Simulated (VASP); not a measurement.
# Zr3Tl (Pm-3m) in VASP: single point with LDA

Aim: the single point of Zr3Tl with LDA.

All numbers are computed with VASP 6.6.1; they aren't measurements. Logs are shortened: lines on timing, memory, paths and dates and some standing lists are left out, and cuts for length are marked.

**1. The cell of the first run**

Symmetry: Pm-3m, No. 221, cubic system. Conventional cell: a = 4.577 Å, b = 4.577 Å, c = 4.577 Å, α = 90.00°, β = 90.00°, γ = 90.00°. Zr (site symmetry 4/mmm) is surrounded by 8 Zr at 3.24 Å and 4 Tl at 3.24 Å. Tl (site symmetry m-3m) has 12 Zr at 3.24 Å as nearest neighbours.

The cell comes from a database or a generator and needn't be the stable form of this composition.

**2. Single point, LDA (functional LDA, strained and moved within the space group)**

INCAR reads:

```
SYSTEM = Zr3Tl
PREC = Accurate
ENCUT = 520
EDIFF = 1E-6
ISMEAR = 0
SIGMA = 0.1
LREAL = .FALSE.
LASPH = .TRUE.
NELM = 100
ALGO = Normal
ISIF = 2
LWAVE = .FALSE.
LCHARG = .TRUE.
GGA = CA
LELF = .TRUE.
LVHAR = .TRUE.
NBANDS = 32
```

KPOINTS reads:

```
regular mesh
0
G
  10 10 10
  0 0 0
```

POSCAR reads:

```
Zr3Tl
1.0
    4.5768889018      0.0000000000      0.0000000000
    0.0000000000      4.5768889018      0.0000000000
    0.0000000000      0.0000000000      4.5768889018
Zr Tl
3 1
Direct
    0.0000000000      0.5000000000      0.5000000000
    0.5000000000      0.0000000000      0.5000000000
    0.5000000000      0.5000000000      0.0000000000
    0.0000000000      0.0000000000      0.0000000000
```

Potentials or basis: VASP PAW LDA potentials, release 64 (Zr_sv, Tl_d).

Run with:

```
> cat potpaw_LDA.64/Zr_sv/POTCAR potpaw_LDA.64/Tl_d/POTCAR > POTCAR
> mpirun -np 1 vasp_std > vasp.out
```

OUTCAR:

```text
SYSTEM = Zr3Tl
   PREC = Accurate
   ENCUT = 520
   EDIFF = 1E-6
   ISMEAR = 0
   LREAL = .FALSE.
   LASPH = .TRUE.
   NELM = 100
   ISIF = 2
   GGA = CA

 ion  position               nearest neighbor table
   1  0.000  0.500  0.500-   2 3.24   3 3.24   4 3.24   3 3.24   4 3.24   2 3.24   4 3.24   4 3.24
                             2 3.24   3 3.24   3 3.24   2 3.24
   2  0.500  0.000  0.500-   1 3.24   3 3.24   4 3.24   3 3.24   4 3.24   1 3.24   3 3.24   3 3.24
                             1 3.24   4 3.24   4 3.24   1 3.24
   3  0.500  0.500  0.000-   1 3.24   2 3.24   4 3.24   1 3.24   2 3.24   2 3.24   4 3.24   2 3.24
                             1 3.24   4 3.24   1 3.24   4 3.24
   4  0.000  0.000  0.000-   1 3.24   2 3.24   3 3.24   1 3.24   2 3.24   1 3.24   3 3.24   1 3.24
                             2 3.24   3 3.24   2 3.24   3 3.24

  LATTYP: Found a simple cubic cell.
 ALAT       =     4.5768889018

  Lattice vectors:

 A1 = (   4.5768889018,   0.0000000000,   0.0000000000)
 A2 = (   0.0000000000,   4.5768889018,   0.0000000000)
 A3 = (   0.0000000000,   0.0000000000,   4.5768889018)

Analysis of symmetry for initial positions (statically):
=====================================================================
 Subroutine PRICEL returns:
 Original cell was already a primitive cell.

 Routine SETGRP: Setting up the symmetry group for a
 simple cubic supercell.

 Subroutine GETGRP returns: Found 48 space group operations
 (whereof 48 operations were pure point group operations)
 out of a pool of 48 trial point group operations.

The static configuration has the point symmetry O_h .

Analysis of symmetry for dynamics (positions and initial velocities):
=====================================================================
 Subroutine PRICEL returns:
 Original cell was already a primitive cell.

 Routine SETGRP: Setting up the symmetry group for a
 simple cubic supercell.

 Subroutine GETGRP returns: Found 48 space group operations
 (whereof 48 operations were pure point group operations)
 out of a pool of 48 trial point group operations.

The dynamic configuration has the point symmetry O_h .

 Subroutine INISYM returns: Found 48 space group operations
 (whereof 48 operations are pure point group operations),
 and found     1 'primitive' translations

----------------------------------------------------------------------------------------

                                     Primitive cell

  volume of cell :      95.8763

  direct lattice vectors                    reciprocal lattice vectors
     4.576888902  0.000000000  0.000000000     0.218489026  0.000000000  0.000000000
     0.000000000  4.576888902  0.000000000     0.000000000  0.218489026  0.000000000
[... 89 lines left out ...]
   EDIFF  = 0.1E-05   stopping-criterion for ELM
   LREAL  =      F    real-space projection
   EDIFFG = 0.1E-04   stopping-criterion for IOM
   NSW    =      0    number of steps for IOM
   IBRION =     -1    ionic relax: 0-MD 1-quasi-New 2-CG
   NFREE  =      0    steps in history (QN), initial steepest desc. (CG)
   ISIF   =      2    stress and relaxation
   ISYM   =      2    0-nonsym 1-usesym 2-fastsym
   POTIM  = 0.5000    time-step for ionic-motion
   TEBEG  =    0.0;   TEEND  =   0.0 temperature during run
   PSTRESS=    0.0 pullay stress
   NELECT =      49.0000    total number of electrons
   NUPDOWN=      -1.0000    fix difference up-down
   EMIN   =  10.00;   EMAX   =-10.00  energy-range for DOS
   EFERMI =   0.00;   METHOD = LEGACY
   ISMEAR =     0;   SIGMA  =   0.10  broadening in eV -4-tet -1-fermi 0-gaus
   EFERMI_NEDOS =   21; number of points for ismear=-14 and -15
   IALGO  =     38    algorithm
   IMIX   =      4    mixing-type and parameters
     AMIX     =   0.40;   BMIX     =  1.00
     AMIX_MAG =   1.60;   BMIX_MAG =  1.00
  volume/ion in A,a.u.               =      23.97       161.75
  Fermi-wavevector in a.u.,A,eV,Ry     =   1.308890  2.473443 23.309407  1.713193
  Thomas-Fermi vector in A             =   2.439526
   LORBIT       =      0    0 simple, 1 ext, 2 COOP (PROOUT), +10 PAW based schemes
   GGA     = CA    functional components
   LHFCALC =     F    Hartree Fock is set to
   AEXX    =    0.0000 exact exchange contribution
   IVDW    =     0    specifies the selected vdW correction
   LEPSILON=     F    determine dielectric tensor
   LRPA    =     F    only Hartree local field effects (RPA)
 non-spin polarized calculation
 Gauss-broadening in eV      SIGMA  =   0.10
  energy-cutoff  :      520.00
  volume of cell :       95.88
 maximum number of plane-waves:      2606
 NGX is ok and might be reduce to    36
   NGX = 17   NGY = 17   NGZ = 17

 number of electron      49.0000003 magnetization

 Free energy of the ion-electron system (eV)
  ---------------------------------------------------
  ext. energy  EPLUGINS =         0.00000000
  ---------------------------------------------------
  free energy    TOTEN  =       -31.25199123 eV

  energy without entropy =      -31.23464269  energy(sigma->0) =      -31.24331696

 E-fermi :   8.3331     XC(G=0): -11.2303

 val. band max:        8.3261912306   @ k =   0.5000   0.2000   0.0000
 cond. band min:       8.3368377663   @ k =   0.5000   0.4000   0.2000
 fundamental gap:      0.0106465358
 Fermi energy:         8.3331046558

 k-point     1 :       0.0000    0.0000    0.0000
  band No.  band energies     occupation
      1     -40.3030      2.00000
      2     -40.1774      2.00000
      3     -40.1774      2.00000
      4     -18.7026      2.00000
      5     -18.7026      2.00000
      6     -18.7026      2.00000
[... 829 lines left out ...]
     31      11.2633      0.00000
     32      11.4804      0.00000

 [... further k-points ...]
[... 5 lines left out ...]
  --------------------------------------------------------------------------------------
  -------------------------------------------------------------------------------------
  Total       -6.8485948     -6.8485948     -6.8485948     -0.0000000      0.0000000     -0.0000000
  in kB     -114.4460847   -114.4460847   -114.4460847     -0.0000000      0.0000000     -0.0000000
  external PRESSURE =    -114.4460847 kB  Pullay stress =       0.0000000 kB

 VOLUME and BASIS-vectors are now :
 -----------------------------------------------------------------------------
  energy-cutoff  :      520.00
  volume of cell :       95.88
      direct lattice vectors                 reciprocal lattice vectors
     4.576888902  0.000000000  0.000000000     0.218489026  0.000000000  0.000000000
     0.000000000  4.576888902  0.000000000     0.000000000  0.218489026  0.000000000
     0.000000000  0.000000000  4.576888902     0.000000000  0.000000000  0.218489026

 POSITION                                       TOTAL-FORCE (eV/Angst)
 -----------------------------------------------------------------------------------
      0.00000      2.28844      2.28844         0.000000      0.000000      0.000000
      2.28844      0.00000      2.28844         0.000000      0.000000      0.000000
      2.28844      2.28844      0.00000         0.000000      0.000000      0.000000
      0.00000      0.00000      0.00000         0.000000      0.000000      0.000000
 -----------------------------------------------------------------------------------
    total drift:                                0.000000      0.000000      0.000000

  FREE ENERGIE OF THE ION-ELECTRON SYSTEM (eV)
  ---------------------------------------------------
  free  energy   TOTEN  =       -31.2519912330 eV

  energy  without entropy=      -31.2346426890  energy(sigma->0) =      -31.24331696
```

OSZICAR:

```text
N       E                     dE             d eps       ncg     rms          rms(c)
DAV:   1     0.452760809017E+03    0.45276E+03   -0.25678E+04  3640   0.149E+03
DAV:   2     0.878179929965E+00   -0.45188E+03   -0.43962E+03  4072   0.432E+02
DAV:   3    -0.312338532545E+02   -0.32112E+02   -0.31345E+02  6208   0.844E+01
DAV:   4    -0.327382090436E+02   -0.15044E+01   -0.15007E+01  4928   0.180E+01
DAV:   5    -0.328136447128E+02   -0.75436E-01   -0.75422E-01  5320   0.329E+00    0.164E+01
DAV:   6    -0.314799534383E+02    0.13337E+01   -0.22474E+00  3904   0.838E+00    0.638E+00
DAV:   7    -0.312542330342E+02    0.22572E+00   -0.11145E+00  5160   0.509E+00    0.178E+00
DAV:   8    -0.312528127904E+02    0.14202E-02   -0.79761E-02  4632   0.161E+00    0.585E-01
DAV:   9    -0.312520194613E+02    0.79333E-03   -0.74008E-03  4440   0.478E-01    0.657E-02
DAV:  10    -0.312519952202E+02    0.24241E-04   -0.46143E-04  4896   0.101E-01    0.416E-02
DAV:  11    -0.312519939103E+02    0.13099E-05   -0.17992E-05  4672   0.280E-02    0.231E-02
DAV:  12    -0.312519912817E+02    0.26286E-05   -0.12220E-05  4496   0.199E-02    0.253E-03
DAV:  13    -0.312519912330E+02    0.48762E-07   -0.46307E-07  3152   0.406E-03
   1 F= -.31251991E+02 E0= -.31243317E+02  d E =-.173485E-01
```

stdout:

```text
POSCAR found type information on POSCAR ZrTl
 POSCAR found :  2 types and       4 ions
 scaLAPACK will be used
 LDA part: xc-table for (Slater(with rela. corr.)+CA(PZ))
 , standard interpolation
 POSCAR, INCAR and KPOINTS ok, starting setup
 FFT: planning ... GRIDC
 FFT: planning ... GRID_SOFT
 FFT: planning ... GRID
 WAVECAR not read
 entering main loop
```

Run time: 87 s. Hardware: 1 thread of Intel Xeon Platinum 8488C (Sapphire Rapids), shared host; peak memory 0.27 GiB.

What came out:

```
Free energy            : -31.2520 eV
Pressure               : -11.4 GPa
Band gap on the k mesh : none (metal or under the smearing width)
```

Spin-orbit coupling is left out, which matters for the levels of Tl.
